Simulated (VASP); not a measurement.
# CaZn (P-6m2) in VASP: further runs

CaZn is run at these levels: PBEsol; tasks: single point.

All numbers are computed with VASP 6.6.1; they aren't measurements. Logs are shortened: lines on timing, memory, paths and dates and some standing lists are left out, and cuts for length are marked.

### 1 The cell of the first run

It takes space group P-6m2 (No. 187, hexagonal). The conventional cell has a = 3.707 Å, b = 3.707 Å, c = 4.357 Å, α = 90.00°, β = 90.00°, γ = 120.00°. Ca (site symmetry -6m2) has 6 Zn at 3.05 Å and 6 Ca at 3.71 Å within 4.0 Å. Within 4.0 Å of Zn (site symmetry -6m2) lie 6 Ca at 3.05 Å and 6 Zn at 3.71 Å.

### 2 Single point, PBEsol (strained)

The input, INCAR:

```
SYSTEM = CaZn
PREC = Accurate
ENCUT = 520
EDIFF = 1E-6
ISMEAR = 0
SIGMA = 0.1
LREAL = .FALSE.
LASPH = .TRUE.
NELM = 100
ALGO = Normal
ISIF = 2
LWAVE = .FALSE.
LCHARG = .FALSE.
GGA = PS
NBANDS = 18
```

The input, KPOINTS:

```
Automatic mesh
0
G
  12 12 10
  0 0 0
```

The input, POSCAR:

```
CaZn
1.0
    3.7068241098      0.0000000000      0.0000000000
   -1.8534120549      3.2102038465      0.0000000000
    0.0000000000      0.0000000000      4.3568716057
Ca Zn
1 1
Direct
    0.0000000000      0.0000000000      0.0000000000
    0.6666666700      0.3333333300      0.5000000000
```

Potentials or basis: VASP PAW PBE potentials, release 64 (Ca_sv, Zn).

On the command line:

```console
$ cat potpaw_PBE.64/Ca_sv/POTCAR potpaw_PBE.64/Zn/POTCAR > POTCAR
$ mpirun -np 1 vasp_std > vasp.out
```

OUTCAR:

```text
SYSTEM = CaZn
   PREC = Accurate
   ENCUT = 520
   EDIFF = 1E-6
   ISMEAR = 0
   LREAL = .FALSE.
   LASPH = .TRUE.
   NELM = 100
   ISIF = 2
   GGA = PS

 ion  position               nearest neighbor table
   1  0.000  0.000  0.000-   2 3.05   2 3.05   2 3.05   2 3.05   2 3.05   2 3.05
   2  0.667  0.333  0.500-   1 3.05   1 3.05   1 3.05   1 3.05   1 3.05   1 3.05

  LATTYP: Found a hexagonal cell.
 ALAT       =     3.7068241098
 C/A-ratio  =     1.1753650771

  Lattice vectors:

 A1 = (   3.7068241098,   0.0000000000,   0.0000000000)
 A2 = (  -1.8534120549,   3.2102038465,   0.0000000000)
 A3 = (   0.0000000000,   0.0000000000,   4.3568716057)

Analysis of symmetry for initial positions (statically):
=====================================================================
 Subroutine PRICEL returns:
 Original cell was already a primitive cell.

 Routine SETGRP: Setting up the symmetry group for a
 hexagonal supercell.

 Subroutine GETGRP returns: Found 12 space group operations
 (whereof 12 operations were pure point group operations)
 out of a pool of 24 trial point group operations.

The static configuration has the point symmetry D_3h.

Analysis of symmetry for dynamics (positions and initial velocities):
=====================================================================
 Subroutine PRICEL returns:
 Original cell was already a primitive cell.

 Routine SETGRP: Setting up the symmetry group for a
 hexagonal supercell.

 Subroutine GETGRP returns: Found 12 space group operations
 (whereof 12 operations were pure point group operations)
 out of a pool of 24 trial point group operations.

The dynamic configuration has the point symmetry D_3h.

 Subroutine INISYM returns: Found 12 space group operations
 (whereof 12 operations are pure point group operations),
 and found     1 'primitive' translations

----------------------------------------------------------------------------------------

                                     Primitive cell

  volume of cell :      51.8453

  direct lattice vectors                    reciprocal lattice vectors
     3.706824110  0.000000000  0.000000000     0.269772714  0.155753349  0.000000000
    -1.853412055  3.210203846  0.000000000     0.000000000  0.311506698  0.000000000
     0.000000000  0.000000000  4.356871606     0.000000000  0.000000000  0.229522486

  length of vectors
     3.706824110  3.706824110  4.356871606     0.311506698  0.311506698  0.229522486

  position of ions in fractional coordinates (direct lattice)
     0.000000000  0.000000000  0.000000000
     0.666666670  0.333333330  0.500000000

  ion indices of the primitive-cell ions
   primitive index   ion index
                 1           1
                 2           2

----------------------------------------------------------------------------------------

 KPOINTS: Automatic mesh

Automatic generation of k-mesh.
 Grid dimensions read from file:
 generate k-points for:   12   12   10

 Generating k-lattice:

  Cartesian coordinates                     Fractional coordinates (reciprocal lattice)
     0.022481059  0.012979446  0.000000000     0.083333333  0.000000000  0.000000000
     0.000000000  0.025958891  0.000000000     0.000000000  0.083333333  0.000000000
     0.000000000  0.000000000  0.022952249     0.000000000  0.000000000  0.100000000

  Length of vectors
     0.025958891  0.025958891  0.022952249

  Shift w.r.t. Gamma in fractional coordinates (k-lattice)
     0.000000000  0.000000000  0.000000000

 Subroutine IBZKPT returns following result:
 ===========================================

 Found    114 irreducible k-points:

 Following reciprocal coordinates:
            Coordinates               Weight
  0.000000  0.000000  0.000000      1.000000
  0.083333  0.000000  0.000000      6.000000
  0.166667  0.000000  0.000000      6.000000
  0.250000  0.000000  0.000000      6.000000
  0.333333 -0.000000  0.000000      6.000000
  0.416667 -0.000000  0.000000      6.000000
[... 16 lines left out ...]
  0.250000  0.000000  0.100000     12.000000
  0.333333 -0.000000  0.100000     12.000000
 [... further k-points ...]
   k-points           NKPTS =    114   k-points in BZ     NKDIM =    114   number of bands    NBANDS=     18
   number of dos      NEDOS =    301   number of ions     NIONS =      2
   total plane-waves  NPLWV =  25088
   dimension x,y,z NGX =    28 NGY =   28 NGZ =   32
   dimension x,y,z NGXF=    56 NGYF=   56 NGZF=   64
   ions per type =               1   1
   NGX,Y,Z   is equivalent  to a cutoff of  12.56, 12.56, 12.21 a.u.
   NGXF,Y,Z  is equivalent  to a cutoff of  25.12, 25.12, 24.42 a.u.
 SYSTEM =  CaZn
   PREC   = accura    normal or accurate (medium, high low for compatibility)
   ISTART =      0    job   : 0-new  1-cont  2-samecut
   ICHARG =      2    charge: 1-file 2-atom 10-const
   ISPIN  =      1    spin polarized calculation?
   LNONCOLLINEAR =      F non collinear calculations
   LSORBIT =      F    spin-orbit coupling
   LASPH  =      T    aspherical Exc in radial PAW
   ENCUT  =  520.0 eV  38.22 Ry    6.18 a.u.   6.89  6.89  8.10*2*pi/ulx,y,z
   NELM   =    100;   NELMIN=  2; NELMDL= -5     # of ELM steps
   EDIFF  = 0.1E-05   stopping-criterion for ELM
   LREAL  =      F    real-space projection
   EDIFFG = 0.1E-04   stopping-criterion for IOM
   NSW    =      0    number of steps for IOM
   IBRION =     -1    ionic relax: 0-MD 1-quasi-New 2-CG
   NFREE  =      0    steps in history (QN), initial steepest desc. (CG)
   ISIF   =      2    stress and relaxation
   ISYM   =      2    0-nonsym 1-usesym 2-fastsym
   POTIM  = 0.5000    time-step for ionic-motion
   TEBEG  =    0.0;   TEEND  =   0.0 temperature during run
   PSTRESS=    0.0 pullay stress
   NELECT =      22.0000    total number of electrons
   NUPDOWN=      -1.0000    fix difference up-down
   EMIN   =  10.00;   EMAX   =-10.00  energy-range for DOS
   EFERMI =   0.00;   METHOD = LEGACY
   ISMEAR =     0;   SIGMA  =   0.10  broadening in eV -4-tet -1-fermi 0-gaus
   EFERMI_NEDOS =   21; number of points for ismear=-14 and -15
   IALGO  =     38    algorithm
   IMIX   =      4    mixing-type and parameters
     AMIX     =   0.40;   BMIX     =  1.00
     AMIX_MAG =   1.60;   BMIX_MAG =  1.00
  volume/ion in A,a.u.               =      25.92       174.93
  Fermi-wavevector in a.u.,A,eV,Ry     =   1.230210  2.324760 20.591286  1.513417
  Thomas-Fermi vector in A             =   2.365067
   LORBIT       =      0    0 simple, 1 ext, 2 COOP (PROOUT), +10 PAW based schemes
   GGA     = PS    functional components
   LHFCALC =     F    Hartree Fock is set to
   AEXX    =    0.0000 exact exchange contribution
   IVDW    =     0    specifies the selected vdW correction
   LEPSILON=     F    determine dielectric tensor
   LRPA    =     F    only Hartree local field effects (RPA)
 non-spin polarized calculation
 Gauss-broadening in eV      SIGMA  =   0.10
  energy-cutoff  :      520.00
  volume of cell :       51.85
 maximum number of plane-waves:      1410
 NGX is ok and might be reduce to    28
   NGX = 13   NGY = 13   NGZ = 17

 number of electron      22.0000009 magnetization

 Free energy of the ion-electron system (eV)
  ---------------------------------------------------
  ext. energy  EPLUGINS =         0.00000000
  ---------------------------------------------------
  free energy    TOTEN  =        -3.69214685 eV

  energy without entropy =       -3.68729293  energy(sigma->0) =       -3.68971989

 E-fermi :   2.2321     XC(G=0):  -9.3191

 val. band max:        2.2256919556   @ k =   0.2500   0.2500   0.3000
 cond. band min:       2.3036765300   @ k =   0.0000   0.0000   0.1000
 fundamental gap:      0.0779845744
 Fermi energy:         2.2320747265

 k-point     1 :       0.0000    0.0000    0.0000
  band No.  band energies     occupation
      1     -38.7820      2.00000
      2     -19.9040      2.00000
      3     -19.7918      2.00000
      4     -19.7918      2.00000
      5      -4.9370      2.00000
      6      -4.8374      2.00000
[... 10 lines left out ...]
     17       9.6453      0.00000
     18      10.3811      0.00000

 k-point     2 :       0.0833    0.0000    0.0000
  band No.  band energies     occupation
      1     -38.7807      2.00000
      2     -19.9020      2.00000
      3     -19.8058      2.00000
      4     -19.7949      2.00000
      5      -4.9315      2.00000
      6      -4.8411      2.00000
[... 10 lines left out ...]
     17       9.0819      0.00000
     18      10.0188      0.00000

 k-point     3 :       0.1667    0.0000    0.0000
  band No.  band energies     occupation
      1     -38.7770      2.00000
      2     -19.8967      2.00000
      3     -19.8440      2.00000
      4     -19.8036      2.00000
      5      -4.9191      2.00000
      6      -4.8510      2.00000
[... 10 lines left out ...]
     17       8.0036      0.00000
     18       9.3125      0.00000

 k-point     4 :       0.2500    0.0000    0.0000
  band No.  band energies     occupation
      1     -38.7719      2.00000
      2     -19.8955      2.00000
      3     -19.8893      2.00000
      4     -19.8154      2.00000
      5      -4.9110      2.00000
      6      -4.8586      2.00000
[... 10 lines left out ...]
     17       7.6812      0.00000
     18       8.6156      0.00000

 k-point     5 :       0.3333   -0.0000    0.0000
  band No.  band energies     occupation
      1     -38.7668      2.00000
      2     -19.9463      2.00000
      3     -19.8819      2.00000
      4     -19.8272      2.00000
      5      -4.9177      2.00000
      6      -4.8692      2.00000
[... 10 lines left out ...]
     17       8.0269      0.00000
     18       8.1881      0.00000

 k-point     6 :       0.4167   -0.0000    0.0000
  band No.  band energies     occupation
      1     -38.7631      2.00000
      2     -19.9832      2.00000
      3     -19.8765      2.00000
      4     -19.8358      2.00000
      5      -4.9289      2.00000
      6      -4.8805      2.00000
[... 10 lines left out ...]
     17       7.5765      0.00000
     18       8.5313      0.00000

 k-point     7 :       0.5000    0.0000    0.0000
  band No.  band energies     occupation
      1     -38.7617      2.00000
      2     -19.9966      2.00000
      3     -19.8745      2.00000
      4     -19.8389      2.00000
      5      -4.9336      2.00000
      6      -4.8847      2.00000
[... 10 lines left out ...]
     17       7.8491      0.00000
     18       8.3708      0.00000

 k-point     8 :       0.0833    0.0833    0.0000
  band No.  band energies     occupation
      1     -38.7781      2.00000
      2     -19.8984      2.00000
      3     -19.8312      2.00000
      4     -19.8016      2.00000
      5      -4.9221      2.00000
      6      -4.8471      2.00000
[... 10 lines left out ...]
     17       8.3533      0.00000
     18       9.2560      0.00000
[... 229 lines left out ...]
     17       7.0041      0.00000
     18      10.9556      0.00000

 k-point    20 :       0.0000    0.0000    0.1000
  band No.  band energies     occupation
      1     -38.7819      2.00000
      2     -19.9077      2.00000
      3     -19.7916      2.00000
      4     -19.7916      2.00000
      5      -4.9314      2.00000
      6      -4.8399      2.00000
[... 10 lines left out ...]
     17       9.9317      0.00000
     18      10.4203      0.00000

 k-point    21 :       0.0833    0.0000    0.1000
  band No.  band energies     occupation
      1     -38.7805      2.00000
      2     -19.9057      2.00000
      3     -19.8056      2.00000
      4     -19.7948      2.00000
      5      -4.9258      2.00000
      6      -4.8431      2.00000
[... 10 lines left out ...]
     17       9.2718      0.00000
     18      10.0925      0.00000

 k-point    22 :       0.1667    0.0000    0.1000
  band No.  band energies     occupation
      1     -38.7768      2.00000
      2     -19.9002      2.00000
      3     -19.8437      2.00000
      4     -19.8035      2.00000
      5      -4.9134      2.00000
      6      -4.8520      2.00000
[... 10 lines left out ...]
     17       8.1831      0.00000
     18       9.4489      0.00000

 k-point    23 :       0.2500    0.0000    0.1000
  band No.  band energies     occupation
      1     -38.7718      2.00000
      2     -19.8955      2.00000
      3     -19.8921      2.00000
      4     -19.8153      2.00000
      5      -4.9067      2.00000
      6      -4.8626      2.00000
[... 10 lines left out ...]
     17       7.5496      0.00000
     18       8.8052      0.00000

 k-point    24 :       0.3333   -0.0000    0.1000
  band No.  band energies     occupation
      1     -38.7667      2.00000
      2     -19.9458      2.00000
      3     -19.8849      2.00000
      4     -19.8270      2.00000
      5      -4.9149      2.00000
      6      -4.8752      2.00000
[... 10 lines left out ...]
     17       7.8075      0.00000
     18       8.2415      0.00000

 [... further k-points ...]

------------------------ aborting loop because EDIFF is reached ----------------------------------------

  FORCE on cell =-STRESS in cart. coord.  units (eV):
  Direction    XX          YY          ZZ          XY          YZ          ZX
  --------------------------------------------------------------------------------------
  -------------------------------------------------------------------------------------
  Total        0.4808449      0.4808449      0.0043239      0.0000000      0.0000000      0.0000000
  in kB       14.8595715     14.8595715      0.1336216      0.0000000      0.0000000      0.0000000
  external PRESSURE =       9.9509215 kB  Pullay stress =       0.0000000 kB

 VOLUME and BASIS-vectors are now :
 -----------------------------------------------------------------------------
  energy-cutoff  :      520.00
  volume of cell :       51.85
      direct lattice vectors                 reciprocal lattice vectors
     3.706824110  0.000000000  0.000000000     0.269772714  0.155753349  0.000000000
    -1.853412055  3.210203846  0.000000000     0.000000000  0.311506698  0.000000000
     0.000000000  0.000000000  4.356871606     0.000000000  0.000000000  0.229522486

 POSITION                                       TOTAL-FORCE (eV/Angst)
 -----------------------------------------------------------------------------------
      0.00000      0.00000      0.00000         0.000000      0.000000      0.000000
      1.85341      1.07007      2.17844         0.000000     -0.000000      0.000000
 -----------------------------------------------------------------------------------
    total drift:                               -0.000008      0.000005      0.000000

  FREE ENERGIE OF THE ION-ELECTRON SYSTEM (eV)
  ---------------------------------------------------
  free  energy   TOTEN  =        -3.6921468501 eV

  energy  without entropy=       -3.6872929288  energy(sigma->0) =       -3.68971989
```

Wall time 29 s (1 thread of Intel Xeon 6975P-C (Granite Rapids), shared host); peak memory 0.25 GiB.

Results:

```
Free energy            : -3.6921 eV
Pressure               : 1.0 GPa
Band gap on the k mesh : zero (bands 11 and 12 overlap by 1.71 eV)
```

Levels at points of the mesh, in eV from the Fermi level:
```csv
k point,band 7,band 8,band 9,band 10,band 11,band 12,band 13,band 14,band 15,band 16
"(0.00, 0.00, 0.00)",-7.07,-7.06,-7.06,-6.38,0.64,1.73,2.56,2.56,4.31,4.31
"(0.50, 0.00, 0.00)",-7.08,-7.07,-6.96,-3.39,-1.89,1.04,1.42,3.94,4.27,5.13
"(0.00, 0.00, 0.50)",-7.08,-7.06,-7.06,-4.94,-3.06,3.04,3.04,3.47,3.62,3.62
"(0.50, 0.00, 0.50)",-7.07,-7.01,-6.96,-3.03,-0.64,-0.49,1.20,2.23,4.19,5.10
```

Caveat: the cell differs from its parent crystal (strained); the PAW data sets were made with another functional, which shifts forces and pressure a little.

### 3 Single point, PBEsol (strained)

The input, INCAR:

```
PREC = Accurate
ENCUT = 520
EDIFF = 1E-6
ISMEAR = 0
SIGMA = 0.1
LREAL = F
LASPH = T
NELM = 100
ALGO = Normal
ISIF = 2
LWAVE = F
LCHARG = T
GGA = PS
LELF = T
LVHAR = T
NBANDS = 18
```

The input, KPOINTS:

```
Automatic mesh
0
Gamma
  12 12 10
```

The input, POSCAR:

```
CaZn
1.0
    3.9667555216      0.0000000000      0.0000000000
   -1.9833777608      3.4353110523      0.0000000000
    0.0000000000      0.0000000000      4.2544089472
Ca Zn
1 1
Direct
    0.0000000000      0.0000000000      0.0000000000
    0.6666666700      0.3333333300      0.5000000000
```

Potentials or basis: VASP PAW PBE potentials, release 64 (Ca_sv, Zn).

On the command line:

```console
$ cat potpaw_PBE.64/Ca_sv/POTCAR potpaw_PBE.64/Zn/POTCAR > POTCAR
$ mpirun -np 1 vasp_std > vasp.out
```

Run time: 37 s. Hardware: 1 thread of Intel Xeon 6975P-C (Granite Rapids), shared host; peak memory 0.26 GiB.

The run converged. Its results:

```
Free energy            : -3.6867 eV
Pressure               : -1.8 GPa
Band gap on the k mesh : zero (bands 11 and 12 overlap by 1.82 eV)
```

Stress tensor (GPa, compression positive):
```
-1.72  0.00  0.00
 0.00 -1.72  0.00
 0.00  0.00 -1.92
```

Levels at points of the mesh, in eV from the Fermi level:
```tsv
k point	band 7	band 8	band 9	band 10	band 11	band 12	band 13	band 14	band 15	band 16
(0.00, 0.00, 0.00)	-7.04	-7.03	-7.03	-6.02	1.01	2.19	2.19	2.34	3.94	3.94
(0.50, 0.00, 0.00)	-7.05	-7.04	-6.97	-3.62	-1.84	1.45	1.45	3.38	3.69	4.52
(0.00, 0.00, 0.50)	-7.04	-7.04	-7.04	-4.51	-2.73	2.86	2.86	3.03	3.03	3.79
(0.50, 0.00, 0.50)	-7.04	-6.97	-6.97	-3.03	-0.52	-0.49	1.23	1.79	4.21	4.50
```

Caveat: the cell differs from its parent crystal (strained); the PAW data sets were made with another functional, which shifts forces and pressure a little.
